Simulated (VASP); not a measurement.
# MnS: the band gap up a ladder of functionals, part 5 of 7

Wanted: bands and gap of MnS from one functional after another. The start cell is built, not measured: it takes the structure of a Materials Project entry for MnSe (space group 225 there), with some of its atoms replaced by other elements, volume scaled by an estimate. LASPH is on for some levels and off for others; the table marks which.

VASP 6.6.1, plane waves and PAW; the level of theory is named at each step.

Still holding for the runs below: The cell holds one magnetic atom, so no antiferromagnetic order fits into it. Experiment finds antiferromagnetic order in this phase (below 150 K, arxiv:1108.4537), so this ferromagnetic run describes another state. The k-mesh is coarse for a metal.

So far. Step 5 (Bands with LDA): There is no gap at this level. Step 6 (Bands with PBEsol): There is no gap at this level. The relaxed cell has a = 5.112 Å (conventional setting).

### 7. Bands with r2SCAN

This step: r2SCAN, spin-polarised from a ferromagnetic start (one magnetic atom a cell); plane waves and PAW (Mn_pv, S) (VASP 6.6.1).

r2SCAN adds the kinetic-energy density, costs more than a GGA and is run with LASPH.

The input, INCAR:

```
SYSTEM = MnS
PREC = Accurate
ENCUT = 400
EDIFF = 1E-06
NELM = 100
ISMEAR = 0
SIGMA = 0.02
LREAL = .FALSE.
ALGO = Normal
METAGGA = R2SCAN
LASPH = .TRUE.
NBANDS = 22
ISPIN = 2
MAGMOM = 4 0
LMAXMIX = 4
LORBIT = 11
LWAVE = .FALSE.
LCHARG = .FALSE.
KPAR = 4
```

The input, POSCAR:

```
MnS
1.0
    0.0000000000      2.5558353322      2.5558353322
    2.5558353322      0.0000000000      2.5558353322
    2.5558353322      2.5558353322      0.0000000000
Mn S
1 1
Direct
    0.0000000000      0.0000000000      0.0000000000
    0.5000000000      0.5000000000      0.5000000000
```

The input, KPOINTS:

```
Automatic mesh
0
Gamma
5 5 5
0 0 0
```

The input, KPOINTS_OPT:

```
Line mode
16
Line-mode
Reciprocal
  0.00000000   0.00000000   0.00000000 GAMMA
  0.50000000   0.00000000   0.50000000 X

  0.50000000   0.00000000   0.50000000 X
  0.50000000   0.25000000   0.75000000 W

  0.50000000   0.25000000   0.75000000 W
  0.37500000   0.37500000   0.75000000 K

  0.37500000   0.37500000   0.75000000 K
  0.00000000   0.00000000   0.00000000 GAMMA

  0.00000000   0.00000000   0.00000000 GAMMA
  0.50000000   0.50000000   0.50000000 L

  0.50000000   0.50000000   0.50000000 L
  0.62500000   0.25000000   0.62500000 U

  0.62500000   0.25000000   0.62500000 U
  0.50000000   0.25000000   0.75000000 W

  0.50000000   0.25000000   0.75000000 W
  0.50000000   0.50000000   0.50000000 L

  0.50000000   0.50000000   0.50000000 L
  0.37500000   0.37500000   0.75000000 K

  0.62500000   0.25000000   0.62500000 U
  0.50000000   0.00000000   0.50000000 X
```

The projector-augmented-wave data sets are Mn_pv and S (PBE family, release 64).

The run is started by

```sh
$ mpirun -np 4 vasp_std
```

The program printed:

```text
[banner, memory and clock lines left out]
running    4 mpi-ranks, on    1 nodes
[...]
[... a notice as in an earlier step ...]

 LDA part: xc-table for (None), standard interpolation
 POSCAR, INCAR and KPOINTS ok, starting setup
[...]
entering main loop
       N       E                     dE             d eps       ncg     rms          rms(c)
DAV:   1     0.131343573112E+03    0.13134E+03   -0.86994E+03   880   0.770E+02
DAV:   2    -0.221948364852E+02   -0.15354E+03   -0.14447E+03   970   0.252E+02
DAV:   3    -0.290325307894E+02   -0.68377E+01   -0.67722E+01  1018   0.593E+01
DAV:   4    -0.290964985989E+02   -0.63968E-01   -0.63955E-01   940   0.587E+00
[...]
DAV:  15    -0.248380380090E+02   -0.25405E-05   -0.15699E-06   918   0.101E-02    0.769E-03
DAV:  16    -0.248380406679E+02   -0.26589E-05   -0.37300E-07   470   0.392E-03    0.142E-03
DAV:  17    -0.248380404209E+02    0.24696E-06   -0.23095E-08   470   0.118E-03
   1 F= -.24838040E+02 E0= -.24837751E+02  d E =-.578587E-03  mag=     4.9040
 Start KPOINTS_OPT (optional k-point list driver)
k-point batch [1-10\160]
       N       E                     dE             ncg
DAV:   1    -0.659680739220E+03   -0.25868E+04      888
DAV:   2    -0.217750941017E+04   -0.15178E+04     1000
DAV:   3    -0.224226210212E+04   -0.64753E+02      952
DAV:   4    -0.224288774084E+04   -0.62564E+00      928
DAV:   5    -0.224289783347E+04   -0.10093E-01      952
DAV:   6    -0.224289810905E+04   -0.27558E-03     1026
DAV:   7    -0.224289811625E+04   -0.71990E-05      938
DAV:   8    -0.224289811644E+04   -0.19036E-06      490
[...]
k-point batch [151-160\160]
       N       E                     dE             ncg
DAV:   1    -0.722352780445E+03   -0.73534E+04      880
DAV:   2    -0.221991140161E+04   -0.14976E+04      886
DAV:   3    -0.228520808976E+04   -0.65297E+02     1110
DAV:   4    -0.228591410776E+04   -0.70602E+00      970
DAV:   5    -0.228592546738E+04   -0.11360E-01     1126
DAV:   6    -0.228592576502E+04   -0.29764E-03     1046
DAV:   7    -0.228592577418E+04   -0.91546E-05     1122
DAV:   8    -0.228592577443E+04   -0.25850E-06      736
```

Run time: 37 s. Hardware: 4 MPI ranks of Intel Xeon 6975P-C (Granite Rapids), shared host; peak memory 0.6 GiB; 2.4 min of CPU time.

From OUTCAR (step 7):

```text
  Total        0.9049540      0.9049540      0.9049540     -0.0000000      0.0000000      0.0000000
  in kB       43.4218675     43.4218675     43.4218675     -0.0000000      0.0000000      0.0000000
  external PRESSURE =      43.4218675 kB  Pullay stress =       0.0000000 kB

  FREE ENERGIE OF THE ION-ELECTRON SYSTEM (eV)
  ---------------------------------------------------
  free  energy   TOTEN  =       -24.8380404209 eV

  energy  without entropy=      -24.8374618336  energy(sigma->0) =      -24.83775113

 magnetization (x)
# of ion       s       p       d       tot
------------------------------------------
    1        0.051   0.041   4.345   4.436
    2        0.031   0.108   0.000   0.139
--------------------------------------------------
tot          0.081   0.149   4.345   4.575

[... 3 parts as in an earlier step ...]

[... 1 further part left out ...]
[key lines of the parts left out:]
E-fermi :   7.3631
```

At this level the cell is under a pressure of 4.3 GPa, so at these settings it is away from equilibrium.

Spin up. Electronic bands along the path, in eV, zero at the Fermi level; # counts the bands kept:

```csv
point,#5,#6,#7,#8,#9,#10,#11,#12
Γ,-4.05,-2.20,-2.20,-2.20,2.49,8.87,8.87,8.87
0.47 of the way,-3.94,-2.38,-2.38,-1.94,4.39,6.59,7.12,9.31
X,-3.79,-3.45,-3.45,-2.86,1.03,5.54,11.28,13.13
0.53 of the way,-3.45,-3.38,-3.14,-2.66,2.51,6.09,9.62,9.82
W,-3.32,-3.32,-3.07,-2.55,4.50,7.23,7.52,7.52
0.53 of the way,-3.51,-3.25,-2.85,-2.21,3.48,6.65,8.54,8.60
K,-3.53,-3.22,-2.80,-1.84,2.75,6.51,9.11,9.58
0.53 of the way,-3.72,-2.83,-2.33,-0.18,5.06,6.78,6.93,7.25
Γ,-4.05,-2.20,-2.20,-2.20,2.49,8.87,8.87,8.87
0.53 of the way,-3.84,-3.21,-0.76,-0.76,4.07,7.30,7.30,7.66
L,-3.59,-3.13,0.17,0.17,3.10,5.62,5.62,9.59
0.47 of the way,-3.59,-3.19,-1.33,-0.53,3.94,5.54,6.89,9.06
U,-3.53,-3.22,-2.80,-1.84,2.75,6.51,9.11,9.58
0.53 of the way,-3.50,-3.26,-2.88,-2.29,3.66,6.69,8.33,8.48
W,-3.32,-3.32,-3.07,-2.55,4.50,7.23,7.52,7.52
0.47 of the way,-3.60,-3.22,-1.82,-1.17,4.68,5.09,7.79,8.55
L,-3.59,-3.13,0.17,0.17,3.10,5.62,5.62,9.59
0.53 of the way,-3.59,-3.20,-1.61,-0.69,3.83,5.81,7.22,8.86
K,-3.53,-3.22,-2.80,-1.84,2.75,6.51,9.11,9.58
jump to U,-3.53,-3.22,-2.80,-1.84,2.75,6.51,9.11,9.58
0.53 of the way,-3.47,-3.40,-2.98,-2.81,1.58,5.75,10.56,11.70
X,-3.79,-3.45,-3.45,-2.86,1.03,5.54,11.28,13.13
```

Of the projections kept (Mn, S), the largest for each band there; the rest of the weight can lie on other orbitals:

```csv
point,#5,#6,#7,#8,#9,#10,#11,#12
Γ,Mn 1.00,S 0.95,S 0.95,S 0.95,S 0.52,Mn 1.00,Mn 1.00,Mn 1.00
X,Mn 1.00,Mn 1.00,Mn 1.00,Mn 0.95,Mn 0.90,Mn 1.00,S 0.79,Mn 0.62
W,Mn 0.89,Mn 0.89,Mn 0.96,Mn 0.88,Mn 0.61,Mn 0.85,S 0.60,S 0.60
K,Mn 1.00,Mn 0.95,Mn 0.93,Mn 0.66,Mn 0.81,Mn 0.55,S 0.79,Mn 0.74
Γ,Mn 1.00,S 0.95,S 0.95,S 0.95,S 0.52,Mn 1.00,Mn 1.00,Mn 1.00
L,Mn 1.00,Mn 0.95,Mn 0.54,Mn 0.54,Mn 0.55,Mn 1.00,Mn 1.00,Mn 0.53
```

There is no gap at this level.

### 8. Bands with TB-mBJ

This step: TB-mBJ, spin-polarised from a ferromagnetic start (one magnetic atom a cell); plane waves and PAW (Mn_pv, S) (VASP 6.6.1).

TB-mBJ is a local potential fitted to gaps: it costs far less than a hybrid but gives no energy.

Changes to INCAR since step 7:

```diff
@@ -4,3 +4,3 @@
 EDIFF = 1E-06
-NELM = 100
+NELM = 150
 ISMEAR = 0
@@ -9,3 +9,3 @@
 ALGO = Normal
-METAGGA = R2SCAN
+METAGGA = MBJ
 LASPH = .TRUE.
```

POSCAR is that of step 7.

KPOINTS is that of step 7.

KPOINTS_OPT is that of step 7.

The run is started by

```sh
$ mpirun -np 4 vasp_std
```

The program printed:

```text
[... set-up lines as in an earlier step ...]
 entering main loop
       N       E                     dE             d eps       ncg     rms          rms(c)
DAV:   1     0.249574049881E+03    0.24957E+03   -0.81986E+03   880   0.739E+02
DAV:   2     0.104025745549E+03   -0.14555E+03   -0.13729E+03   976   0.241E+02
DAV:   3     0.978627999405E+02   -0.61629E+01   -0.61129E+01  1000   0.547E+01
DAV:   4     0.978076270604E+02   -0.55173E-01   -0.55154E-01  1042   0.522E+00
[...]
DAV:  52     0.105385078735E+03   -0.93066E-04   -0.21172E-09   458   0.207E-04    0.261E-04
DAV:  53     0.105385048338E+03   -0.30397E-04   -0.43709E-10   458   0.143E-04    0.246E-04
DAV:  54     0.105385047471E+03   -0.86695E-06   -0.93704E-11   458   0.859E-05
   1 F= 0.10538505E+03 E0= 0.10538546E+03  d E =-.822795E-03  mag=     4.9040
 Start KPOINTS_OPT (optional k-point list driver)
k-point batch [1-10\160]
       N       E                     dE             ncg
DAV:   1    -0.561479999924E+03   -0.24886E+04      888
DAV:   2    -0.203251422053E+04   -0.14710E+04      988
DAV:   3    -0.209282683053E+04   -0.60313E+02      946
DAV:   4    -0.209339866326E+04   -0.57183E+00     1048
DAV:   5    -0.209341045718E+04   -0.11794E-01     1058
DAV:   6    -0.209341088773E+04   -0.43055E-03     1084
DAV:   7    -0.209341090205E+04   -0.14326E-04     1044
DAV:   8    -0.209341090269E+04   -0.64354E-06      580
[...]
k-point batch [151-160\160]
       N       E                     dE             ncg
DAV:   1    -0.620731781492E+03   -0.72518E+04      880
DAV:   2    -0.207779690126E+04   -0.14571E+04      886
DAV:   3    -0.213881957664E+04   -0.61023E+02     1090
DAV:   4    -0.213941538088E+04   -0.59580E+00      916
DAV:   5    -0.213942507804E+04   -0.96972E-02     1230
DAV:   6    -0.213942538130E+04   -0.30325E-03     1010
DAV:   7    -0.213942539076E+04   -0.94668E-05     1276
DAV:   8    -0.213942539094E+04   -0.18059E-06      686
```

It took 30 s on 4 MPI ranks; peak memory 0.59 GiB; 1.9 min of CPU time.

Parts of OUTCAR (step 8):

```text
  Total     -104.2485880   -104.2485880   -104.2485880      0.0000000      0.0000000     -0.0000000
  in kB    -5002.0975759  -5002.0975759  -5002.0975759      0.0000000      0.0000000     -0.0000000
  external PRESSURE =   -5002.0975759 kB  Pullay stress =       0.0000000 kB

 POSITION                                       TOTAL-FORCE (eV/Angst)
 -----------------------------------------------------------------------------------
      0.00000      0.00000      0.00000         0.000000      0.000000     -0.000000
      2.55584      2.55584      2.55584        -0.000000     -0.000000      0.000000
 -----------------------------------------------------------------------------------
    total drift:                                0.000000     -0.000000     -0.000000

  FREE ENERGIE OF THE ION-ELECTRON SYSTEM (eV)
  ---------------------------------------------------
  free  energy   TOTEN  =       105.3850474709 eV

  energy  without entropy=      105.3858702661  energy(sigma->0) =      105.38545887

 magnetization (x)
# of ion       s       p       d       tot
------------------------------------------
    1        0.088   0.030   4.358   4.477
    2        0.040   0.150   0.000   0.190
--------------------------------------------------
tot          0.128   0.180   4.358   4.667

[... 2 parts as in an earlier step ...]

[... 1 further part left out ...]
[key lines of the parts left out:]
E-fermi :   7.6035
```

This functional is a potential without an energy, so its energies, forces and stress mean nothing and are not read.

Spin up. The electronic bands at the labelled points (eV, zero at the Fermi level; # counts the bands kept):

```csv
point,#5,#6,#7,#8,#9,#10,#11,#12
Γ,-3.48,-2.25,-2.25,-2.25,3.06,6.57,8.96,8.96
0.47 of the way,-3.39,-2.19,-2.19,-1.60,4.83,6.64,6.84,7.54
X,-3.26,-2.85,-2.85,-2.40,1.84,5.81,6.58,11.47
0.53 of the way,-2.85,-2.80,-2.68,-2.21,3.11,6.33,6.59,9.77
W,-2.81,-2.81,-2.61,-2.06,4.80,6.66,7.71,7.71
0.53 of the way,-2.91,-2.71,-2.40,-1.85,3.98,6.53,6.96,8.77
K,-2.92,-2.68,-2.33,-1.60,3.37,6.46,6.87,9.27
0.53 of the way,-3.14,-2.38,-2.11,-0.18,5.46,6.40,7.05,7.54
Γ,-3.48,-2.25,-2.25,-2.25,3.06,6.57,8.96,8.96
0.53 of the way,-3.22,-2.71,-0.71,-0.71,4.53,6.44,7.72,7.72
L,-2.99,-2.57,0.17,0.17,3.65,6.17,6.17,6.44
0.47 of the way,-2.98,-2.63,-1.08,-0.42,4.49,5.82,6.62,7.34
U,-2.92,-2.68,-2.33,-1.60,3.37,6.46,6.87,9.27
0.53 of the way,-2.90,-2.72,-2.43,-1.90,4.13,6.55,6.99,8.64
W,-2.81,-2.81,-2.61,-2.06,4.80,6.66,7.71,7.71
0.47 of the way,-2.99,-2.66,-1.52,-0.93,5.07,5.53,6.61,8.17
L,-2.99,-2.57,0.17,0.17,3.65,6.17,6.17,6.44
0.53 of the way,-2.98,-2.64,-1.32,-0.57,4.40,6.02,6.67,7.66
K,-2.92,-2.68,-2.33,-1.60,3.37,6.46,6.87,9.27
jump to U,-2.92,-2.68,-2.33,-1.60,3.37,6.46,6.87,9.27
0.53 of the way,-2.87,-2.81,-2.64,-2.36,2.31,6.00,6.59,10.73
X,-3.26,-2.85,-2.85,-2.40,1.84,5.81,6.58,11.47
```

Of the projections kept (Mn, S), the largest for each band there; the rest of the weight can lie on other orbitals:

```csv
point,#5,#6,#7,#8,#9,#10,#11,#12
Γ,Mn 1.00,S 0.96,S 0.96,S 0.96,Mn 0.70,Mn 1.00,Mn 1.00,Mn 1.00
X,Mn 1.00,Mn 1.00,Mn 1.00,Mn 0.95,Mn 0.95,Mn 1.00,Mn 1.00,S 0.78
W,Mn 0.91,Mn 0.91,Mn 0.96,Mn 0.88,Mn 0.89,Mn 1.00,S 0.58,S 0.59
K,Mn 1.00,Mn 0.96,Mn 0.93,Mn 0.70,Mn 0.92,Mn 0.99,Mn 0.96,S 0.78
Γ,Mn 1.00,S 0.96,S 0.96,S 0.96,Mn 0.70,Mn 1.00,Mn 1.00,Mn 1.00
L,Mn 1.00,Mn 0.95,Mn 0.57,Mn 0.57,Mn 0.54,Mn 1.00,Mn 1.00,Mn 1.00
```

There is no gap at this level.

### 9. Starting orbitals for the hybrid

This step: PBE, spin-polarised from a ferromagnetic start (one magnetic atom a cell); plane waves and PAW (Mn_pv, S) (VASP 6.6.1).

A hybrid converges badly from random orbitals, so a cheap semilocal run writes a WAVECAR on the same mesh first.

The input, INCAR:

```
SYSTEM = MnS
PREC = Accurate
ENCUT = 400
EDIFF = 1E-05
NELM = 100
ISMEAR = 0
SIGMA = 0.02
LREAL = .FALSE.
ALGO = Normal
GGA = PE
NBANDS = 16
ISPIN = 2
MAGMOM = 4 0
LMAXMIX = 4
LORBIT = 11
LWAVE = .TRUE.
LCHARG = .FALSE.
KPAR = 4
```

POSCAR is that of step 8.

KPOINTS is that of step 8.

The run is started by

```sh
$ mpirun -np 4 vasp_std
```

The program printed:

```text
[... set-up lines as in an earlier step ...]
 entering main loop
       N       E                     dE             d eps       ncg     rms          rms(c)
DAV:   1     0.126738757572E+03    0.12674E+03   -0.92530E+03   640   0.104E+03
DAV:   2    -0.986167609204E+01   -0.13660E+03   -0.13017E+03   728   0.298E+02
DAV:   3    -0.151836712548E+02   -0.53220E+01   -0.52976E+01   800   0.660E+01
DAV:   4    -0.152456579307E+02   -0.61987E-01   -0.61980E-01   752   0.731E+00
DAV:   5    -0.152468206846E+02   -0.11628E-02   -0.11628E-02   760   0.102E+00    0.122E+01
DAV:   6    -0.142317127230E+02    0.10151E+01   -0.81484E+00   672   0.355E+01    0.108E+01
DAV:   7    -0.140875071387E+02    0.14421E+00   -0.10883E+00   648   0.162E+01    0.590E+00
DAV:   8    -0.140961932275E+02   -0.86861E-02   -0.42114E-02   656   0.180E+00    0.399E+00
DAV:   9    -0.140812647560E+02    0.14928E-01   -0.31960E-02   760   0.200E+00    0.158E+00
DAV:  10    -0.140935415142E+02   -0.12277E-01   -0.73207E-03   664   0.889E-01    0.370E-01
DAV:  11    -0.140939048683E+02   -0.36335E-03   -0.83759E-04   712   0.258E-01    0.155E-01
DAV:  12    -0.140939211333E+02   -0.16265E-04   -0.25480E-04   672   0.111E-01    0.152E-01
DAV:  13    -0.140939588516E+02   -0.37718E-04   -0.15323E-05   616   0.406E-02    0.805E-02
DAV:  14    -0.140939745856E+02   -0.15734E-04   -0.91494E-06   320   0.274E-02    0.275E-02
DAV:  15    -0.140939755801E+02   -0.99448E-06   -0.43138E-06   328   0.160E-02
   1 F= -.14093976E+02 E0= -.14093636E+02  d E =-.678418E-03  mag=     4.5522
 writing wavefunctions
```

Run time: 3 s. Hardware: 4 MPI ranks; peak memory 0.53 GiB.

OUTCAR, selected parts (step 9):

```text
   k-points           NKPTS =     10   k-points in BZ     NKDIM =     10   number of bands    NBANDS=     16

   NELECT =      19.0000    total number of electrons

 E-fermi :   7.3632

 spin component 1
 k-point     1 :       0.0000    0.0000    0.0000
  band No.  band energies     occupation
    ...
      8       4.0015      1.00000
      9       4.0015      1.00000
     10       5.3329      1.00000
     11       5.3329      1.00000
     12       5.3329      1.00000
     13       9.4304      0.00000
     14      16.0039      0.00000
     15      16.0039      0.00000
     16      16.0039      0.00000

 k-point     2 :       0.2000    0.0000    0.0000
  band No.  band energies     occupation
    ...
      8       4.1085      1.00000
      9       4.1085      1.00000
     10       4.7111      1.00000
     11       6.4547      1.00000
     12       6.4547      1.00000
     13      11.0211      0.00000
     14      14.3777      0.00000
     15      15.2140      0.00000
     16      15.2140      0.00000

  Total       -0.1283671     -0.1283671     -0.1283671      0.0000000      0.0000000     -0.0000000
  in kB       -6.1593638     -6.1593638     -6.1593638      0.0000000      0.0000000     -0.0000000
  external PRESSURE =      -6.1593638 kB  Pullay stress =       0.0000000 kB

 POSITION                                       TOTAL-FORCE (eV/Angst)
 -----------------------------------------------------------------------------------
      0.00000      0.00000      0.00000        -0.000000      0.000000      0.000000
      2.55584      2.55584      2.55584         0.000000     -0.000000     -0.000000
 -----------------------------------------------------------------------------------
    total drift:                                0.000000     -0.000000     -0.000000

  FREE ENERGIE OF THE ION-ELECTRON SYSTEM (eV)
  ---------------------------------------------------
  free  energy   TOTEN  =       -14.0939755801 eV

  energy  without entropy=      -14.0932971623  energy(sigma->0) =      -14.09363637

[... 9 parts as in an earlier step ...]

[... 13 further parts left out ...]
```

This step gave:

| Property | Result |
| --- | --- |
| SCF cycles | 15 |
| bands | 16 |
| free energy (TOTEN) | -14.09 eV |
| energy at zero smearing | -14.09 eV |
| Fermi energy | 7.363 eV |
| pressure | -0.6159 GPa |
| moment of the cell, from the last line of the log | 4.552 μB |

Spin moment in the PAW sphere by atom:

```csv
atom,spin moment in the PAW sphere (μB)
Mn1,4.14
S2,0.09
```

The run ends at a pressure of -0.62 GPa.

[end of part 5 of 7]

[Lines on the potential files, build, host, timing and source positions are cut from VASP's logs without a mark.]

[Logs are printed without paths, hosts, clocks, repeated set-up lines and the standing remarks that a program may print on its own settings, such as how far it seeks lower states.]

[Hosts, paths, dates, database ids (printed as entryN), source tags and the programs' standing remarks are cut or masked in the printed files.]

[A measured line is paired with the nearest computed mode of its activity, which favours agreement.]

[In band tables of VASP the shares of atoms and orbitals are scaled to a sum of 1 inside the atoms' spheres.]
